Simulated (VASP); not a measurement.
# Sr2Mg (P6_3/mmc) in VASP: notebook

The runs below take Sr2Mg through single point, with r2SCAN.

All numbers are computed with VASP 6.6.1; they aren't measurements. Logs are shortened: lines on timing, memory, paths and dates and some standing lists are left out, and cuts for length are marked.

**1. The cell of the first run**

The structure is hexagonal, space group P6_3/mmc (No. 194). Conventional cell: a = 4.255 Å, b = 4.255 Å, c = 17.392 Å, α = 90.00°, β = 90.00°, γ = 120.00°. Sr (site symmetry 3m) has 3 Mg at 3.58 Å and 9 Sr at 4.26 Å within 4.7 Å. Within 4.7 Å of Mg (site symmetry -6m2) lie 6 Sr at 3.58 Å and 6 Mg at 4.26 Å.

**2. Single point, r2SCAN**

POSCAR

```
Sr2Mg
1.0
    4.2550600000      0.0000000000      0.0000000000
   -2.1275300000      3.6849900000      0.0000000000
    0.0000000000      0.0000000000     17.3922670000
Sr Mg
4 2
Direct
    0.6666670000      0.3333330000      0.4000390000
    0.6666670000      0.3333330000      0.0999610000
    0.3333330000      0.6666670000      0.9000390000
    0.3333330000      0.6666670000      0.5999610000
    0.3333330000      0.6666670000      0.2500000000
    0.6666670000      0.3333330000      0.7500000000
```

INCAR.step1

```
PREC = Accurate
ENCUT = 520
ISMEAR = -1
SIGMA = 0.15
LREAL = F
LASPH = T
NELM = 80
NBANDS = 31
GGA = PE
ALGO = Normal
EDIFF = 1E-4
LWAVE = T
LCHARG = F
```

INCAR.step2

```
PREC = Accurate
ENCUT = 520
EDIFF = 1E-7
ISMEAR = -1
SIGMA = 0.15
LREAL = F
LASPH = T
NELM = 80
ALGO = Normal
ISIF = 2
LWAVE = F
LCHARG = F
METAGGA = R2SCAN
LMIXTAU = T
NBANDS = 31
ISTART = 1
```

KPOINTS

```
regular mesh
0
Gamma
  6 6 2
```

Potentials or basis: VASP PAW PBE potentials, release 64 (Sr_sv, Mg).

Launch:

```
$ cat potpaw_PBE.64/Sr_sv/POTCAR potpaw_PBE.64/Mg/POTCAR > POTCAR
$ cp INCAR.step1 INCAR
$ mpirun -np 1 vasp_std > vasp.out
$ cp INCAR.step2 INCAR
$ mpirun -np 1 vasp_std > vasp.out
```

OUTCAR:

```text
PREC = Accurate
   ENCUT = 520
   EDIFF = 1E-7
   ISMEAR = -1
   LREAL = F
   LASPH = T
   NELM = 80
   ISIF = 2
   METAGGA = R2SCAN
   ISTART = 1

 ion  position               nearest neighbor table
   1  0.667  0.333  0.400-   5 3.58   5 3.58   5 3.58   4 4.26   4 4.26   4 4.26
   2  0.667  0.333  0.100-   5 3.58   5 3.58   5 3.58   3 4.26   3 4.26   3 4.26
   3  0.333  0.667  0.900-   6 3.58   6 3.58   6 3.58   2 4.26   2 4.26   2 4.26
   4  0.333  0.667  0.600-   6 3.58   6 3.58   6 3.58   1 4.26   1 4.26   1 4.26
   5  0.333  0.667  0.250-   1 3.58   2 3.58   1 3.58   2 3.58   1 3.58   2 3.58
   6  0.667  0.333  0.750-   3 3.58   4 3.58   3 3.58   4 3.58   3 3.58   4 3.58

  LATTYP: Found a hexagonal cell.
 ALAT       =     4.2550600000
 C/A-ratio  =     4.0874316696

  Lattice vectors:

 A1 = (   4.2550600000,   0.0000000000,   0.0000000000)
 A2 = (  -2.1275300000,   3.6849900000,   0.0000000000)
 A3 = (   0.0000000000,   0.0000000000,  17.3922670000)

Analysis of symmetry for initial positions (statically):
=====================================================================
 Subroutine PRICEL returns:
 Original cell was already a primitive cell.

 Routine SETGRP: Setting up the symmetry group for a
 hexagonal supercell.

 Subroutine GETGRP returns: Found 24 space group operations
 (whereof 12 operations were pure point group operations)
 out of a pool of 24 trial point group operations.

The static configuration has the point symmetry D_3d.
 The point group associated with its full space group is D_6h.

Analysis of symmetry for dynamics (positions and initial velocities):
=====================================================================
 Subroutine PRICEL returns:
 Original cell was already a primitive cell.

 Routine SETGRP: Setting up the symmetry group for a
 hexagonal supercell.

 Subroutine GETGRP returns: Found 24 space group operations
 (whereof 12 operations were pure point group operations)
 out of a pool of 24 trial point group operations.

The dynamic configuration has the point symmetry D_3d.
 The point group associated with its full space group is D_6h.

 Subroutine INISYM returns: Found 24 space group operations
 (whereof 12 operations are pure point group operations),
[... 89 lines left out ...]
   LSORBIT =      F    spin-orbit coupling
   LASPH  =      T    aspherical Exc in radial PAW
   ENCUT  =  520.0 eV  38.22 Ry    6.18 a.u.   7.91  7.91 32.34*2*pi/ulx,y,z
   NELM   =     80;   NELMIN=  2; NELMDL=  0     # of ELM steps
   EDIFF  = 0.1E-06   stopping-criterion for ELM
   LREAL  =      F    real-space projection
   EDIFFG = 0.1E-05   stopping-criterion for IOM
   NSW    =      0    number of steps for IOM
   IBRION =     -1    ionic relax: 0-MD 1-quasi-New 2-CG
   NFREE  =      0    steps in history (QN), initial steepest desc. (CG)
   ISIF   =      2    stress and relaxation
   ISYM   =      2    0-nonsym 1-usesym 2-fastsym
   POTIM  = 0.5000    time-step for ionic-motion
   TEBEG  =    0.0;   TEEND  =   0.0 temperature during run
   PSTRESS=    0.0 pullay stress
   NELECT =      44.0000    total number of electrons
   NUPDOWN=      -1.0000    fix difference up-down
   EMIN   =  10.00;   EMAX   =-10.00  energy-range for DOS
   EFERMI =   0.00;   METHOD = LEGACY
   ISMEAR =    -1;   SIGMA  =   0.15  broadening in eV -4-tet -1-fermi 0-gaus
   EFERMI_NEDOS =   21; number of points for ismear=-14 and -15
   IALGO  =     38    algorithm
   IMIX   =      4    mixing-type and parameters
     AMIX     =   0.40;   BMIX     =  1.00
     AMIX_MAG =   1.60;   BMIX_MAG =  1.00
  volume/ion in A,a.u.               =      45.45       306.72
  Fermi-wavevector in a.u.,A,eV,Ry     =   0.891237  1.684193 10.807143  0.794303
  Thomas-Fermi vector in A             =   2.013031
   LORBIT       =      0    0 simple, 1 ext, 2 COOP (PROOUT), +10 PAW based schemes
   METAGGA = R2SCAN    functional components
   LHFCALC =     F    Hartree Fock is set to
   AEXX    =    0.0000 exact exchange contribution
   IVDW    =     0    specifies the selected vdW correction
   LEPSILON=     F    determine dielectric tensor
   LRPA    =     F    only Hartree local field effects (RPA)
 non-spin polarized calculation
  energy-cutoff  :      520.00
  volume of cell :      272.71
 maximum number of plane-waves:      7386
 NGX is ok and might be reduce to    32
   NGX = 15   NGY = 15   NGZ = 65

 number of electron      44.0000001 magnetization

 Free energy of the ion-electron system (eV)
  ---------------------------------------------------
  ext. energy  EPLUGINS =         0.00000000
  ---------------------------------------------------
  free energy    TOTEN  =       -68.24933361 eV

  energy without entropy =      -67.82143027  energy(sigma->0) =      -68.03538194

 E-fermi :   1.5250     XC(G=0):  -7.9405

 val. band max:        1.4925505936   @ k =   0.3333   0.1667   0.0000
 cond. band min:       1.5672879563   @ k =   0.1667   0.0000   0.0000
 fundamental gap:      0.0747373628
 Fermi energy:         1.5250486699

 k-point     1 :       0.0000    0.0000    0.0000
  band No.  band energies     occupation
      1     -36.2485      2.00000
      2     -36.2484      2.00000
      3     -36.2406      2.00000
      4     -36.2404      2.00000
      5     -17.6951      2.00000
      6     -17.6861      2.00000
[... 465 lines left out ...]
     30       2.8672      0.00026
     31       3.0674      0.00007

------------------------ aborting loop because EDIFF is reached ----------------------------------------

  FORCE on cell =-STRESS in cart. coord.  units (eV):
  Direction    XX          YY          ZZ          XY          YZ          ZX
  --------------------------------------------------------------------------------------
  -------------------------------------------------------------------------------------
  Total        0.2728301      0.2728301      1.2438188      0.0000000      0.0000000      0.0000000
  in kB        1.6028934      1.6028934      7.3075112      0.0000000      0.0000000      0.0000000
  external PRESSURE =       3.5044327 kB  Pullay stress =       0.0000000 kB

 VOLUME and BASIS-vectors are now :
 -----------------------------------------------------------------------------
  energy-cutoff  :      520.00
  volume of cell :      272.71
      direct lattice vectors                 reciprocal lattice vectors
     4.255060000  0.000000000  0.000000000     0.235014312  0.135685579  0.000000000
    -2.127530000  3.684990000  0.000000000     0.000000000  0.271371157  0.000000000
     0.000000000  0.000000000 17.392267000     0.000000000  0.000000000  0.057496817

 POSITION                                       TOTAL-FORCE (eV/Angst)
 -----------------------------------------------------------------------------------
      2.12753      1.22833      6.95759        -0.000000     -0.000000     -0.021764
      2.12753      1.22833      1.73855        -0.000000     -0.000000      0.021764
     -0.00000      2.45666     15.65372         0.000000      0.000000     -0.021764
     -0.00000      2.45666     10.43468         0.000000      0.000000      0.021764
     -0.00000      2.45666      4.34807        -0.000000      0.000000      0.000000
      2.12753      1.22833     13.04420        -0.000000     -0.000000      0.000000
 -----------------------------------------------------------------------------------
    total drift:                               -0.001197      0.000420     -0.000005

  FREE ENERGIE OF THE ION-ELECTRON SYSTEM (eV)
  ---------------------------------------------------
  free  energy   TOTEN  =       -68.2493336059 eV

  energy  without entropy=      -67.8214302743  energy(sigma->0) =      -68.03538194
```

Wall time 15 min (1 thread of Oxide Virtual Turin-like, shared host); peak memory 0.41 GiB.

What came out:

```
Free energy            : -68.2493 eV
Pressure               : 0.4 GPa
Largest force          : 0.022 eV/Å
Band gap on the k mesh : zero (band 22 reaches 1.96 eV, above the bottom of band 23 at 1.49 eV)
```

Forces on the atoms (eV/Å):
```
Sr   0.000  0.000 -0.022
Sr   0.000  0.000  0.022
Sr   0.000  0.000 -0.022
Sr   0.000  0.000  0.022
Mg   0.000  0.000  0.000
Mg   0.000  0.000  0.000
```

Stress tensor (GPa, compression positive):
```
0.16 0.00 0.00
0.00 0.16 0.00
0.00 0.00 0.73
```

Caveat: the PAW data sets were made with another functional, which shifts forces and pressure a little.

**3. Single point, r2SCAN**

POSCAR is that of step 2.

INCAR.step1

```
SYSTEM = Sr2Mg
PREC     = Accurate       ! precision mode
ENCUT    = 520            ! plane-wave cutoff, eV
ISMEAR   = -1             ! smearing method
SIGMA    = 0.15           ! smearing width, eV
LREAL    = .False.        ! projectors in reciprocal space
LASPH    = .True.         ! aspherical terms in the spheres
NELM     = 80             ! most SCF steps
NBANDS   = 31             ! bands
GGA      = PE             ! functional
ALGO     = Normal         ! electronic algorithm
EDIFF    = 1E-4           ! SCF threshold, eV
LWAVE    = .True.         ! write WAVECAR
LCHARG   = .False.        ! write CHGCAR
```

INCAR.step2

```
SYSTEM = Sr2Mg
PREC     = Accurate       ! precision mode
ENCUT    = 520            ! plane-wave cutoff, eV
EDIFF    = 1E-6           ! SCF threshold, eV
ISMEAR   = -1             ! smearing method
SIGMA    = 0.15           ! smearing width, eV
LREAL    = .False.        ! projectors in reciprocal space
LASPH    = .True.         ! aspherical terms in the spheres
NELM     = 80             ! most SCF steps
ALGO     = Normal         ! electronic algorithm
ISIF     = 2              ! what is computed and relaxed
LWAVE    = .False.        ! write WAVECAR
LCHARG   = .False.        ! write CHGCAR
METAGGA  = R2SCAN         ! meta-GGA
LMIXTAU  = .True.       
NBANDS   = 31             ! bands
ISTART   = 1
```

KPOINTS

```
Automatic mesh
0
Gamma
  6 6 2
  0 0 0
```

Potentials or basis: VASP PAW PBE potentials, release 64 (Sr_sv, Mg).

Launch:

```
$ cat potpaw_PBE.64/Sr_sv/POTCAR potpaw_PBE.64/Mg/POTCAR > POTCAR
$ cp INCAR.step1 INCAR
$ mpirun -np 1 vasp_std > vasp.out
$ cp INCAR.step2 INCAR
$ mpirun -np 1 vasp_std > vasp.out
```

OUTCAR:

```text
SYSTEM = Sr2Mg
   PREC = Accurate
   ENCUT = 520
   EDIFF = 1E-6
   ISMEAR = -1
   LREAL = .False.
   LASPH = .True.
   NELM = 80
   ISIF = 2
   METAGGA = R2SCAN
   ISTART = 1

 ion  position               nearest neighbor table
   1  0.667  0.333  0.400-   5 3.58   5 3.58   5 3.58   4 4.26   4 4.26   4 4.26
   2  0.667  0.333  0.100-   5 3.58   5 3.58   5 3.58   3 4.26   3 4.26   3 4.26
   3  0.333  0.667  0.900-   6 3.58   6 3.58   6 3.58   2 4.26   2 4.26   2 4.26
   4  0.333  0.667  0.600-   6 3.58   6 3.58   6 3.58   1 4.26   1 4.26   1 4.26
   5  0.333  0.667  0.250-   1 3.58   2 3.58   1 3.58   2 3.58   1 3.58   2 3.58
   6  0.667  0.333  0.750-   3 3.58   4 3.58   3 3.58   4 3.58   3 3.58   4 3.58

  LATTYP: Found a hexagonal cell.
 ALAT       =     4.2550600000
 C/A-ratio  =     4.0874316696

  Lattice vectors:

 A1 = (   4.2550600000,   0.0000000000,   0.0000000000)
 A2 = (  -2.1275300000,   3.6849900000,   0.0000000000)
 A3 = (   0.0000000000,   0.0000000000,  17.3922670000)

[... 172 lines left out ...]

 E-fermi :   1.5251     XC(G=0):  -7.9406

 val. band max:        1.4926249670   @ k =   0.3333   0.1667   0.0000
 cond. band min:       1.5673529170   @ k =   0.1667   0.0000   0.0000
 fundamental gap:      0.0747279501
 Fermi energy:         1.5251149710

 k-point     1 :       0.0000    0.0000    0.0000
  band No.  band energies     occupation
      1     -36.2484      2.00000
      2     -36.2482      2.00000
      3     -36.2404      2.00000
      4     -36.2402      2.00000
      5     -17.6950      2.00000
      6     -17.6860      2.00000
[... 465 lines left out ...]
     30       2.8673      0.00026
     31       3.0673      0.00007

------------------------ aborting loop because EDIFF is reached ----------------------------------------

  FORCE on cell =-STRESS in cart. coord.  units (eV):
  Direction    XX          YY          ZZ          XY          YZ          ZX
  --------------------------------------------------------------------------------------
  -------------------------------------------------------------------------------------
  Total        0.2720509      0.2720508      1.2411586      0.0000000      0.0000000     -0.0000000
  in kB        1.5983154      1.5983153      7.2918824      0.0000000      0.0000000     -0.0000000
  external PRESSURE =       3.4961710 kB  Pullay stress =       0.0000000 kB

 VOLUME and BASIS-vectors are now :
 -----------------------------------------------------------------------------
  energy-cutoff  :      520.00
  volume of cell :      272.71
      direct lattice vectors                 reciprocal lattice vectors
     4.255060000  0.000000000  0.000000000     0.235014312  0.135685579  0.000000000
    -2.127530000  3.684990000  0.000000000     0.000000000  0.271371157  0.000000000
     0.000000000  0.000000000 17.392267000     0.000000000  0.000000000  0.057496817

 POSITION                                       TOTAL-FORCE (eV/Angst)
 -----------------------------------------------------------------------------------
      2.12753      1.22833      6.95759         0.000000      0.000000     -0.021839
      2.12753      1.22833      1.73855        -0.000000      0.000000      0.021839
     -0.00000      2.45666     15.65372         0.000000      0.000000     -0.021839
     -0.00000      2.45666     10.43468        -0.000000     -0.000000      0.021839
     -0.00000      2.45666      4.34807        -0.000000      0.000000      0.000000
      2.12753      1.22833     13.04420        -0.000000     -0.000000      0.000000
 -----------------------------------------------------------------------------------
    total drift:                               -0.001197      0.000420     -0.000005

  FREE ENERGIE OF THE ION-ELECTRON SYSTEM (eV)
  ---------------------------------------------------
  free  energy   TOTEN  =       -68.2493297129 eV

  energy  without entropy=      -67.8214585050  energy(sigma->0) =      -68.03539411
```

OSZICAR.step1:

```text
N       E                     dE             d eps       ncg     rms          rms(c)
DAV:   1     0.275617927380E+03    0.27562E+03   -0.19249E+04   876   0.117E+03
DAV:   2     0.169753541222E+02   -0.25864E+03   -0.25285E+03   989   0.276E+02
DAV:   3    -0.766422147287E+01   -0.24640E+02   -0.24265E+02  1378   0.586E+01
DAV:   4    -0.923917371531E+01   -0.15750E+01   -0.15662E+01  1274   0.144E+01
DAV:   5    -0.931599221031E+01   -0.76818E-01   -0.76798E-01  1298   0.275E+00    0.259E+01
DAV:   6    -0.930135118471E+01    0.14641E-01   -0.87144E-02  1136   0.177E+00    0.143E+01
DAV:   7    -0.930075405315E+01    0.59713E-03   -0.82192E-02  1029   0.196E+00    0.850E-01
DAV:   8    -0.930059620262E+01    0.15785E-03   -0.59289E-03  1434   0.314E-01    0.251E-01
DAV:   9    -0.930066567297E+01   -0.69470E-04   -0.87977E-04  1147   0.130E-01
   1 F= -.93006657E+01 E0= -.90790296E+01  d E =-.443272E+00
```

Run time: 14 min. Hardware: 1 thread of Oxide Virtual Turin-like, shared host; peak memory 0.41 GiB.

Results:

```yaml
Free_energy: -68.2493 eV
Pressure: 0.3 GPa
Largest_force: 0.022 eV/Å
Band_gap_on_the_k_mesh: zero (band 22 reaches 1.96 eV, above the bottom of band 23 at 1.49 eV)
```

Forces in eV/Å, atoms in the order of the input:
```
Sr   0.000  0.000 -0.022
Sr   0.000  0.000  0.022
Sr   0.000  0.000 -0.022
Sr   0.000  0.000  0.022
Mg   0.000  0.000  0.000
Mg   0.000  0.000  0.000
```

Caveat: the PAW data sets were made with another functional, which shifts forces and pressure a little.
